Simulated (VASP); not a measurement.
# Converging a slab model of a single sheet of MoS2

Aim: find which settings matter for a slab model of a single sheet of MoS2, and what they cost.

Main program and level: VASP 6.6.1; PBEsol, no spin polarisation; plane waves and PAW (S, Mo), in the first sound run; inputs show where later runs differ.

## (1) The structure

The cell holds 3 atoms: 2 S and 1 Mo. Cell: a = 3.169 Å, b = 3.169 Å, c = 18.130 Å, α = 90.0°, β = 90.0°, γ = 120.0°. It derives from MoS2. 1 sheet cut from a layered arrangement of the crystal. Vacuum lies along c.

## (2) The base run

The base run sets the number that all others are held against.

Contents of INCAR:

```
SYSTEM = MoS2
PREC = Normal
ENCUT = 350
EDIFF = 1E-06
NELM = 120
ISMEAR = 0
SIGMA = 0.05
LREAL = .FALSE.
ALGO = Normal
GGA = PS
NBANDS = 15
LORBIT = 11
LWAVE = .FALSE.
LCHARG = .FALSE.
KPAR = 4
IDIPOL = 3
LDIPOL = .TRUE.
DIPOL = 0.5 0.5 0.5
LVHAR = .TRUE.
LVACPOTAV = .TRUE.
NEDOS = 1500
```

Contents of POSCAR:

```
MoS2
1.0
    3.1690000000      0.0000000000      0.0000000000
   -1.5845000000      2.7444345050      0.0000000000
    0.0000000000      0.0000000000     18.1302960000
S Mo
2 1
Direct
    0.6666666670      0.3333333330      0.5863277690
    0.6666666670      0.3333333330      0.4136722310
    0.3333333330      0.6666666670      0.5000000000
```

Contents of KPOINTS:

```
Automatic mesh
0
Gamma
9 9 1
0 0 0
```

PAW data sets: S and Mo (PBE family, release 64).

Launch:

```
$ mpirun -np 4 vasp_std
```

What it wrote:

```text
[banner, memory and clock lines left out]
running    4 mpi-ranks, on    1 nodes
 distrk:  each k-point on    1 cores,    4 groups
 distr:  one band on    1 cores,    1 groups

 POSCAR found type information on POSCAR S Mo
 POSCAR found :  2 types and       3 ions
|                                                                             |
|               ----> ADVICE to this user running VASP <----                  |
|                                                                             |
|     You enforced a specific xc type in the INCAR file but a different       |
|     [... a line on the potential file left out ...]
|     I HOPE YOU KNOW WHAT YOU ARE DOING!                                     |
|                                                                             |

 LDA part: xc-table for (Slater+PW92), standard interpolation
 POSCAR, INCAR and KPOINTS ok, starting setup
 FFT: planning ... GRIDC
 FFT: planning ... GRID_SOFT
 FFT: planning ... GRID
 WAVECAR not read
 entering main loop
       N       E                     dE             d eps       ncg     rms          rms(c)
DAV:   1     0.105903309453E+03    0.10590E+03   -0.53193E+03   360   0.669E+02
DAV:   2    -0.146580639114E+02   -0.12056E+03   -0.11481E+03   553   0.167E+02
DAV:   3    -0.247426939114E+02   -0.10085E+02   -0.99654E+01   493   0.578E+01
DAV:   4    -0.249265392319E+02   -0.18385E+00   -0.18324E+00   480   0.938E+00
DAV:   5    -0.249318914644E+02   -0.53522E-02   -0.53448E-02   493   0.151E+00    0.259E+01
DAV:   6    -0.237698477161E+02    0.11620E+01   -0.46108E+00   423   0.161E+01    0.871E+00
DAV:   7    -0.235975847754E+02    0.17226E+00   -0.24326E+00   438   0.136E+01    0.727E+00
DAV:   8    -0.233640148479E+02    0.23357E+00   -0.35198E-01   451   0.536E+00    0.142E+00
DAV:   9    -0.233639618867E+02    0.52961E-04   -0.61543E-02   486   0.170E+00    0.541E-01
DAV:  10    -0.233608368076E+02    0.31251E-02   -0.90152E-03   493   0.797E-01    0.122E-01
DAV:  11    -0.233606776234E+02    0.15918E-03   -0.85305E-04   472   0.266E-01    0.919E-02
DAV:  12    -0.233606332979E+02    0.44326E-04   -0.26903E-04   486   0.119E-01    0.610E-02
DAV:  13    -0.233605722944E+02    0.61003E-04   -0.34291E-04   479   0.104E-01    0.675E-02
DAV:  14    -0.233607000460E+02   -0.12775E-03   -0.66308E-05   423   0.720E-02    0.354E-02
DAV:  15    -0.233607728256E+02   -0.72780E-04   -0.23171E-05   451   0.315E-02    0.963E-03
DAV:  16    -0.233608207990E+02   -0.47973E-04   -0.91383E-06   430   0.138E-02    0.409E-03
DAV:  17    -0.233608453266E+02   -0.24528E-04   -0.47991E-06   455   0.795E-03    0.198E-03
DAV:  18    -0.233608686324E+02   -0.23306E-04   -0.63343E-07   408   0.355E-03    0.294E-03
DAV:  19    -0.233608963585E+02   -0.27726E-04   -0.20647E-06   403   0.603E-03    0.176E-03
DAV:  20    -0.233609029470E+02   -0.65885E-05   -0.31012E-07   377   0.298E-03    0.673E-04
DAV:  21    -0.233609050055E+02   -0.20585E-05   -0.11759E-07   362   0.153E-03    0.642E-04
DAV:  22    -0.233609054928E+02   -0.48724E-06   -0.24845E-08   348   0.814E-04
|                                                                             |
|           W    W    AA    RRRRR   N    N  II  N    N   GGGG   !!!           |
|           W    W   A  A   R    R  NN   N  II  NN   N  G    G  !!!           |
|           W    W  A    A  R    R  N N  N  II  N N  N  G       !!!           |
|           W WW W  AAAAAA  RRRRR   N  N N  II  N  N N  G  GGG   !            |
|           WW  WW  A    A  R   R   N   NN  II  N   NN  G    G                |
|           W    W  A    A  R    R  N    N  II  N    N   GGGG   !!!           |
|                                                                             |
|     Did not find any points to average over, which means that no vacuum     |
|     field-free region was found. Please increase the size of  your cell     |
|     in the dimension of the dipole correction to obtain accurate            |
|     workfunction values.                                                    |
|                                                                             |

   1 F= -.23360905E+02 E0= -.23360905E+02  d E =-.151596E-11
```

Run time: 3.2 s. Hardware: 4 MPI ranks of Intel Xeon 6975P-C (Granite Rapids), shared host; peak memory 0.6 GiB.

The logs omit lines about the potential files and the build; timing stands in the text.

Parts of OUTCAR (step 2):

```text
ion  position               nearest neighbor table
   1  0.667  0.333  0.586-   3 2.41   3 2.41   3 2.41
   2  0.667  0.333  0.414-   3 2.41   3 2.41   3 2.41
   3  0.333  0.667  0.500-   1 2.41   2 2.41   1 2.41   2 2.41   1 2.41   2 2.41

  LATTYP: Found a hexagonal cell.
 ALAT       =     3.1690000000
 C/A-ratio  =     5.7211410540

 Subroutine GETGRP returns: Found 12 space group operations
 (whereof 12 operations were pure point group operations)

The static configuration has the point symmetry D_3h.

 Found     12 irreducible k-points:

   k-points           NKPTS =     12   k-points in BZ     NKDIM =     12   number of bands    NBANDS=     15

   dimension x,y,z NGX =    16 NGY =   16 NGZ =   84
   dimension x,y,z NGXF=    32 NGYF=   32 NGZF=  168

   ENCUT  =  350.0 eV  25.72 Ry    5.07 a.u.   4.83  4.83 27.66*2*pi/ulx,y,z

   NELECT =      18.0000    total number of electrons

 k-points in reciprocal lattice and weights: Automatic mesh
   0.00000000  0.00000000  0.00000000       0.012
   0.11111111 -0.00000000  0.00000000       0.074
   0.22222222 -0.00000000  0.00000000       0.074
   0.33333333  0.00000000  0.00000000       0.074
   0.44444444 -0.00000000  0.00000000       0.074
   0.11111111  0.11111111  0.00000000       0.074
   0.22222222  0.11111111  0.00000000       0.148
   0.33333333  0.11111111  0.00000000       0.148
   0.44444444  0.11111111  0.00000000       0.074
   0.22222222  0.22222222  0.00000000       0.074
   0.33333333  0.22222222  0.00000000       0.148
   0.33333333  0.33333333  0.00000000       0.025

 dipolmoment           0.000000      0.000000      0.000000 electrons x Angstroem

 average (electrostatic) potential at core
       1 -93.4577       2 -93.4577       3 -45.3453

 E-fermi :  -1.9961

 k-point     1 :       0.0000    0.0000    0.0000
  band No.  band energies     occupation
    ...
      5      -4.8053      2.00000
      6      -3.9951      2.00000
      7      -3.6701      2.00000
      8      -3.6701      2.00000
      9      -2.2688      2.00000
     10       0.6198      0.00000
     11       0.6198      0.00000
     12       0.8569      0.00000
     13       0.8569      0.00000
     14       3.2526      0.00000
    ...

 k-point     2 :       0.1111   -0.0000    0.0000
  band No.  band energies     occupation
    ...
      5      -4.6847      2.00000
      6      -4.6108      2.00000
      7      -3.9525      2.00000
      8      -3.2795      2.00000
      9      -2.3645      2.00000
     10       0.3960      0.00000
     11       0.4068      0.00000
     12       0.6559      0.00000
     13       0.9179      0.00000
     14       3.5496      0.00000
    ...

 k-point     3 :       0.2222   -0.0000    0.0000
  band No.  band energies     occupation
    ...
      5      -5.5753      2.00000
      6      -4.5282      2.00000
      7      -4.1030      2.00000
      8      -3.4239      2.00000
      9      -2.8195      2.00000
     10      -0.0387      0.00000
     11       0.2665      0.00000
     12       0.5685      0.00000
     13       1.4846      0.00000
     14       4.2364      0.00000
    ...

  Total       -1.1872549     -1.1872549     -0.9250418      0.0000000     -0.0000000      0.0000000
  in kB      -12.0635341    -12.0635341     -9.3992223      0.0000000     -0.0000000      0.0000000
  external PRESSURE =     -11.1754302 kB  Pullay stress =       0.0000000 kB

  energy-cutoff  :      350.00
  volume of cell :      157.68
      direct lattice vectors                 reciprocal lattice vectors
     3.169000000  0.000000000  0.000000000     0.315556958  0.182186895  0.000000000
    -1.584500000  2.744434505  0.000000000     0.000000000  0.364373789  0.000000000
     0.000000000  0.000000000 18.130296000     0.000000000  0.000000000  0.055156298

 POSITION                                       TOTAL-FORCE (eV/Angst)
 -----------------------------------------------------------------------------------
      1.58450      0.91481     10.63030        -0.000000      0.000000     -0.274291
      1.58450      0.91481      7.50000         0.000000     -0.000000      0.274291
     -0.00000      1.82962      9.06515         0.000000      0.000000     -0.000000
 -----------------------------------------------------------------------------------
    total drift:                               -0.000002      0.000001      0.000000

  FREE ENERGIE OF THE ION-ELECTRON SYSTEM (eV)
  ---------------------------------------------------
  free  energy   TOTEN  =       -23.3609054928 eV

  energy  without entropy=      -23.3609054927  energy(sigma->0) =      -23.36090549

 vacuum level on the upper side and lower side of the slab         3.744         3.744

 total charge
# of ion       s       p       d       tot
------------------------------------------
    1        1.358   2.313   0.000   3.671
    2        1.358   2.313   0.000   3.671
    3        0.417   0.608   4.421   5.446
--------------------------------------------------
tot          3.132   5.234   4.421  12.788

[... 3 further parts left out ...]
```

This run has no spin polarisation, although Mo can carry a moment. The gap is read on the k-mesh alone, so it is an upper bound where the band edges lie off the mesh. LASPH is off, so gradient terms of the non-spherical density inside the spheres are left out; for open d or f shells this can shift gaps and moments. The PAW data sets were made with PBE, which is usual practice but a small mismatch for other functionals. The data set Mo keeps the semicore shell frozen, which is cheaper and a little less accurate.

This step gave:

| Item | Value |
| --- | --- |
| electronic cycles | 22 |
| electrons | 18 |
| free energy (TOTEN) | -23.36 eV |
| Fermi energy | -1.996 eV |
| metallic | no |
| dipole moment | 0, 0, 0 e·Å |
| vacuum levels | 3.744, 3.744 eV |
| ionisation potentials of the upper and lower face | 5.963, 5.963 eV |
| electron affinities of the upper and lower face | 4.236, 4.236 eV |
| highest filled level below the vacuum | 5.963 eV |
| gap on the k-mesh | 1.728 eV |
| least direct gap on the k-mesh | 1.728 eV |

Zero at the Fermi level. Table of planar average of the electrostatic potential by height:

```csv
height (Å),planar average of the electrostatic potential (eV)
0,5.74
1,5.74
2,5.74
3,5.74
4,5.74
5,5.72
6,5.29
7,-5.27
8,-8.34
9,-8.30
10,-6.32
11,-8.81
12,5.06
13,5.71
14,5.74
15,5.74
16,5.74
17,5.74
18,5.74
```

Density of states in the PAW spheres, an atom over height of the layer and energy from the Fermi level.

Values in states/eV, 22 rows by 3 columns, each cell a mean:
```
0.00 0.00 0.00
0.00 0.02 0.00
0.10 0.85 0.10
0.22 1.39 0.22
0.53 1.06 0.53
0.38 0.35 0.38
0.91 1.17 0.91
0.35 0.73 0.35
0.26 0.71 0.26
0.55 1.10 0.55
0.52 1.06 0.52
0.52 0.91 0.52
0.47 0.83 0.47
0.16 0.25 0.16
0.36 0.63 0.36
0.53 1.13 0.53
0.25 0.48 0.25
0.01 0.01 0.01
0.00 0.00 0.00
0.00 0.00 0.00
0.00 0.00 0.00
0.00 0.00 0.00
```
Columns: height of the layer (Å) from 7.5 to 10.6; rows upwards: energy from the Fermi level (eV) from -7.9 to 0.5.

Force by atom:

```csv
atom,x (eV/Å),y (eV/Å),z (eV/Å),size
S1,0.000,0.000,-0.274,0.274
S2,0.000,0.000,0.274,0.274
Mo3,0.000,0.000,0.000,0.000
```

The highest filled level lies 5.96 eV below the vacuum at the upper face.

The map of layer states is cut here 0.5 eV above the Fermi level, so it leaves out the states above that.

## (3) Another mesh, mesh points along a 3, k-mesh 3×3×1

The mesh decides how well the Fermi level or the band edge is found.

Changes to INCAR since step 2:

```diff
@@ -14,3 +14,3 @@
 LCHARG = .FALSE.
-KPAR = 4
+NCORE = 4
 IDIPOL = 3
@@ -20,2 +20 @@
 LVACPOTAV = .TRUE.
-NEDOS = 1500
```

POSCAR is that of step 2.

Contents of KPOINTS:

```
Automatic mesh
0
Gamma
3 3 1
0 0 0
```

Launch:

```
$ mpirun -np 4 vasp_std
```

What it wrote:

```text
[banner, memory and clock lines left out]
running    4 mpi-ranks, on    1 nodes
 distrk:  each k-point on    4 cores,    1 groups
 distr:  one band on    4 cores,    1 groups

 POSCAR found type information on POSCAR S Mo
 POSCAR found :  2 types and       3 ions
 [... a notice as in an earlier step ...]

 LDA part: xc-table for (Slater+PW92), standard interpolation
 POSCAR, INCAR and KPOINTS ok, starting setup
 FFT: planning ... GRIDC
 FFT: planning ... GRID_SOFT
 FFT: planning ... GRID
 WAVECAR not read
 entering main loop
       N       E                     dE             d eps       ncg     rms          rms(c)
DAV:   1     0.101990341553E+03    0.10199E+03   -0.51744E+03    90   0.659E+02
DAV:   2    -0.147350587276E+02   -0.11673E+03   -0.11102E+03   126   0.168E+02
DAV:   3    -0.246966599696E+02   -0.99616E+01   -0.98490E+01   118   0.576E+01
DAV:   4    -0.248813647201E+02   -0.18470E+00   -0.18420E+00   119   0.924E+00
DAV:   5    -0.248853005766E+02   -0.39359E-02   -0.39357E-02   111   0.137E+00    0.257E+01
DAV:   6    -0.238371016880E+02    0.10482E+01   -0.41957E+00   104   0.155E+01    0.871E+00
DAV:   7    -0.237112795026E+02    0.12582E+00   -0.22152E+00   133   0.142E+01    0.768E+00
DAV:   8    -0.234013865491E+02    0.30989E+00   -0.42219E-01   104   0.592E+00    0.149E+00
DAV:   9    -0.234020670509E+02   -0.68050E-03   -0.65268E-02   125   0.179E+00    0.607E-01
DAV:  10    -0.233985250143E+02    0.35420E-02   -0.10256E-02   118   0.861E-01    0.138E-01
DAV:  11    -0.233982978177E+02    0.22720E-03   -0.87850E-04   118   0.286E-01    0.945E-02
DAV:  12    -0.233982372832E+02    0.60534E-04   -0.25066E-04   125   0.119E-01    0.535E-02
DAV:  13    -0.233981747020E+02    0.62581E-04   -0.33853E-04   111   0.105E-01    0.641E-02
DAV:  14    -0.233983001316E+02   -0.12543E-03   -0.61478E-05    97   0.699E-02    0.285E-02
DAV:  15    -0.233983553924E+02   -0.55261E-04   -0.25624E-05   104   0.297E-02    0.134E-02
DAV:  16    -0.233984028255E+02   -0.47433E-04   -0.77627E-06    97   0.135E-02    0.296E-03
DAV:  17    -0.233984220365E+02   -0.19211E-04   -0.57101E-06   103   0.701E-03    0.328E-03
DAV:  18    -0.233984456413E+02   -0.23605E-04   -0.59999E-07    95   0.306E-03    0.203E-03
DAV:  19    -0.233984742900E+02   -0.28649E-04   -0.19728E-06    96   0.410E-03    0.975E-04
DAV:  20    -0.233984805024E+02   -0.62123E-05   -0.28927E-07    88   0.161E-03    0.359E-04
DAV:  21    -0.233984820064E+02   -0.15040E-05   -0.69372E-08    87   0.762E-04    0.162E-04
DAV:  22    -0.233984823751E+02   -0.36873E-06   -0.17680E-08    66   0.360E-04
 [... a notice as in an earlier step ...]

   1 F= -.23398482E+02 E0= -.23398482E+02  d E =-.419047E-14
```

Elapsed: 1.6 s, on 4 MPI ranks; peak memory 0.41 GiB; 3.8 s of CPU time.

Parts of OUTCAR (step 3):

```text
The static configuration has the point symmetry D_3h.

 Found      3 irreducible k-points:

   k-points           NKPTS =      3   k-points in BZ     NKDIM =      3   number of bands    NBANDS=     15

   NELECT =      18.0000    total number of electrons

 E-fermi :  -1.8765

 k-point     1 :       0.0000    0.0000    0.0000
  band No.  band energies     occupation
    ...
      5      -4.7488      2.00000
      6      -4.0242      2.00000
      7      -3.6622      2.00000
      8      -3.6622      2.00000
      9      -2.2753      2.00000
     10       0.6161      0.00000
     11       0.6161      0.00000
     12       0.8615      0.00000
     13       0.8615      0.00000
     14       3.2397      0.00000
    ...

 k-point     2 :       0.3333    0.0000    0.0000
  band No.  band energies     occupation
    ...
      5      -6.1460      2.00000
      6      -5.0415      2.00000
      7      -3.8715      2.00000
      8      -3.5079      2.00000
      9      -3.1881      2.00000
     10       0.0977      0.00000
     11       0.1495      0.00000
     12       1.2258      0.00000
     13       1.9131      0.00000
     14       5.0824      0.00000
    ...

  Total       -1.0898009     -1.0898009     -1.4350644      0.0000000      0.0000000      0.0000000
  in kB      -11.0733175    -11.0733175    -14.5814921      0.0000000      0.0000000      0.0000000
  external PRESSURE =     -12.2427090 kB  Pullay stress =       0.0000000 kB

 POSITION                                       TOTAL-FORCE (eV/Angst)
 -----------------------------------------------------------------------------------
      1.58450      0.91481     10.63030         0.000000      0.000000     -0.437095
      1.58450      0.91481      7.50000        -0.000000     -0.000000      0.437095
     -0.00000      1.82962      9.06515         0.000000      0.000000      0.000000
 -----------------------------------------------------------------------------------
    total drift:                               -0.000002      0.000001     -0.000000

  FREE ENERGIE OF THE ION-ELECTRON SYSTEM (eV)
  ---------------------------------------------------
  free  energy   TOTEN  =       -23.3984823751 eV

  energy  without entropy=      -23.3984823751  energy(sigma->0) =      -23.39848238

 vacuum level on the upper side and lower side of the slab         3.749         3.749

 total charge
# of ion       s       p       d       tot
------------------------------------------
    1        1.359   2.309   0.000   3.668
    2        1.359   2.309   0.000   3.668
    3        0.413   0.598   4.442   5.454
--------------------------------------------------
tot          3.131   5.216   4.442  12.789

[... 7 parts as in an earlier step ...]

[... 3 further parts left out ...]
```

A gap read on the k-mesh alone can miss the band edges.

This step gave:

| Property | Result |
| --- | --- |
| free energy (TOTEN) | -23.40 eV |
| Fermi energy | -1.877 eV |
| vacuum levels | 3.749, 3.749 eV |
| ionisation potentials of the upper and lower face | 5.890, 5.890 eV |
| electron affinities of the upper and lower face | 4.208, 4.208 eV |
| highest filled level below the vacuum | 5.890 eV |
| gap on the k-mesh | 1.683 eV |
| least direct gap on the k-mesh | 1.683 eV |

Force by atom:

```csv
atom,x (eV/Å),y (eV/Å),z (eV/Å),size
S1,0.000,0.000,-0.437,0.437
S2,0.000,0.000,0.437,0.437
Mo3,0.000,0.000,0.000,0.000
```

Against the base run its depth below the vacuum changes by -0.07 eV and the energy by -12.5 meV an atom.

(Continued in part 2 of 4.)

[Lines on the potential files, build, host, timing and source positions are cut from VASP's logs without a mark.]

[Logs are printed without paths, hosts, clocks, repeated set-up lines and the standing remarks that a program may print on its own settings, such as how far it seeks lower states.]

[Hosts, paths, dates, database ids (printed as entryN), source tags and the programs' standing remarks are cut or masked in the printed files.]

[Runs that stopped without an error message from VASP are left out.]

[In band tables of VASP the shares of atoms and orbitals are scaled to a sum of 1 inside the atoms' spheres.]
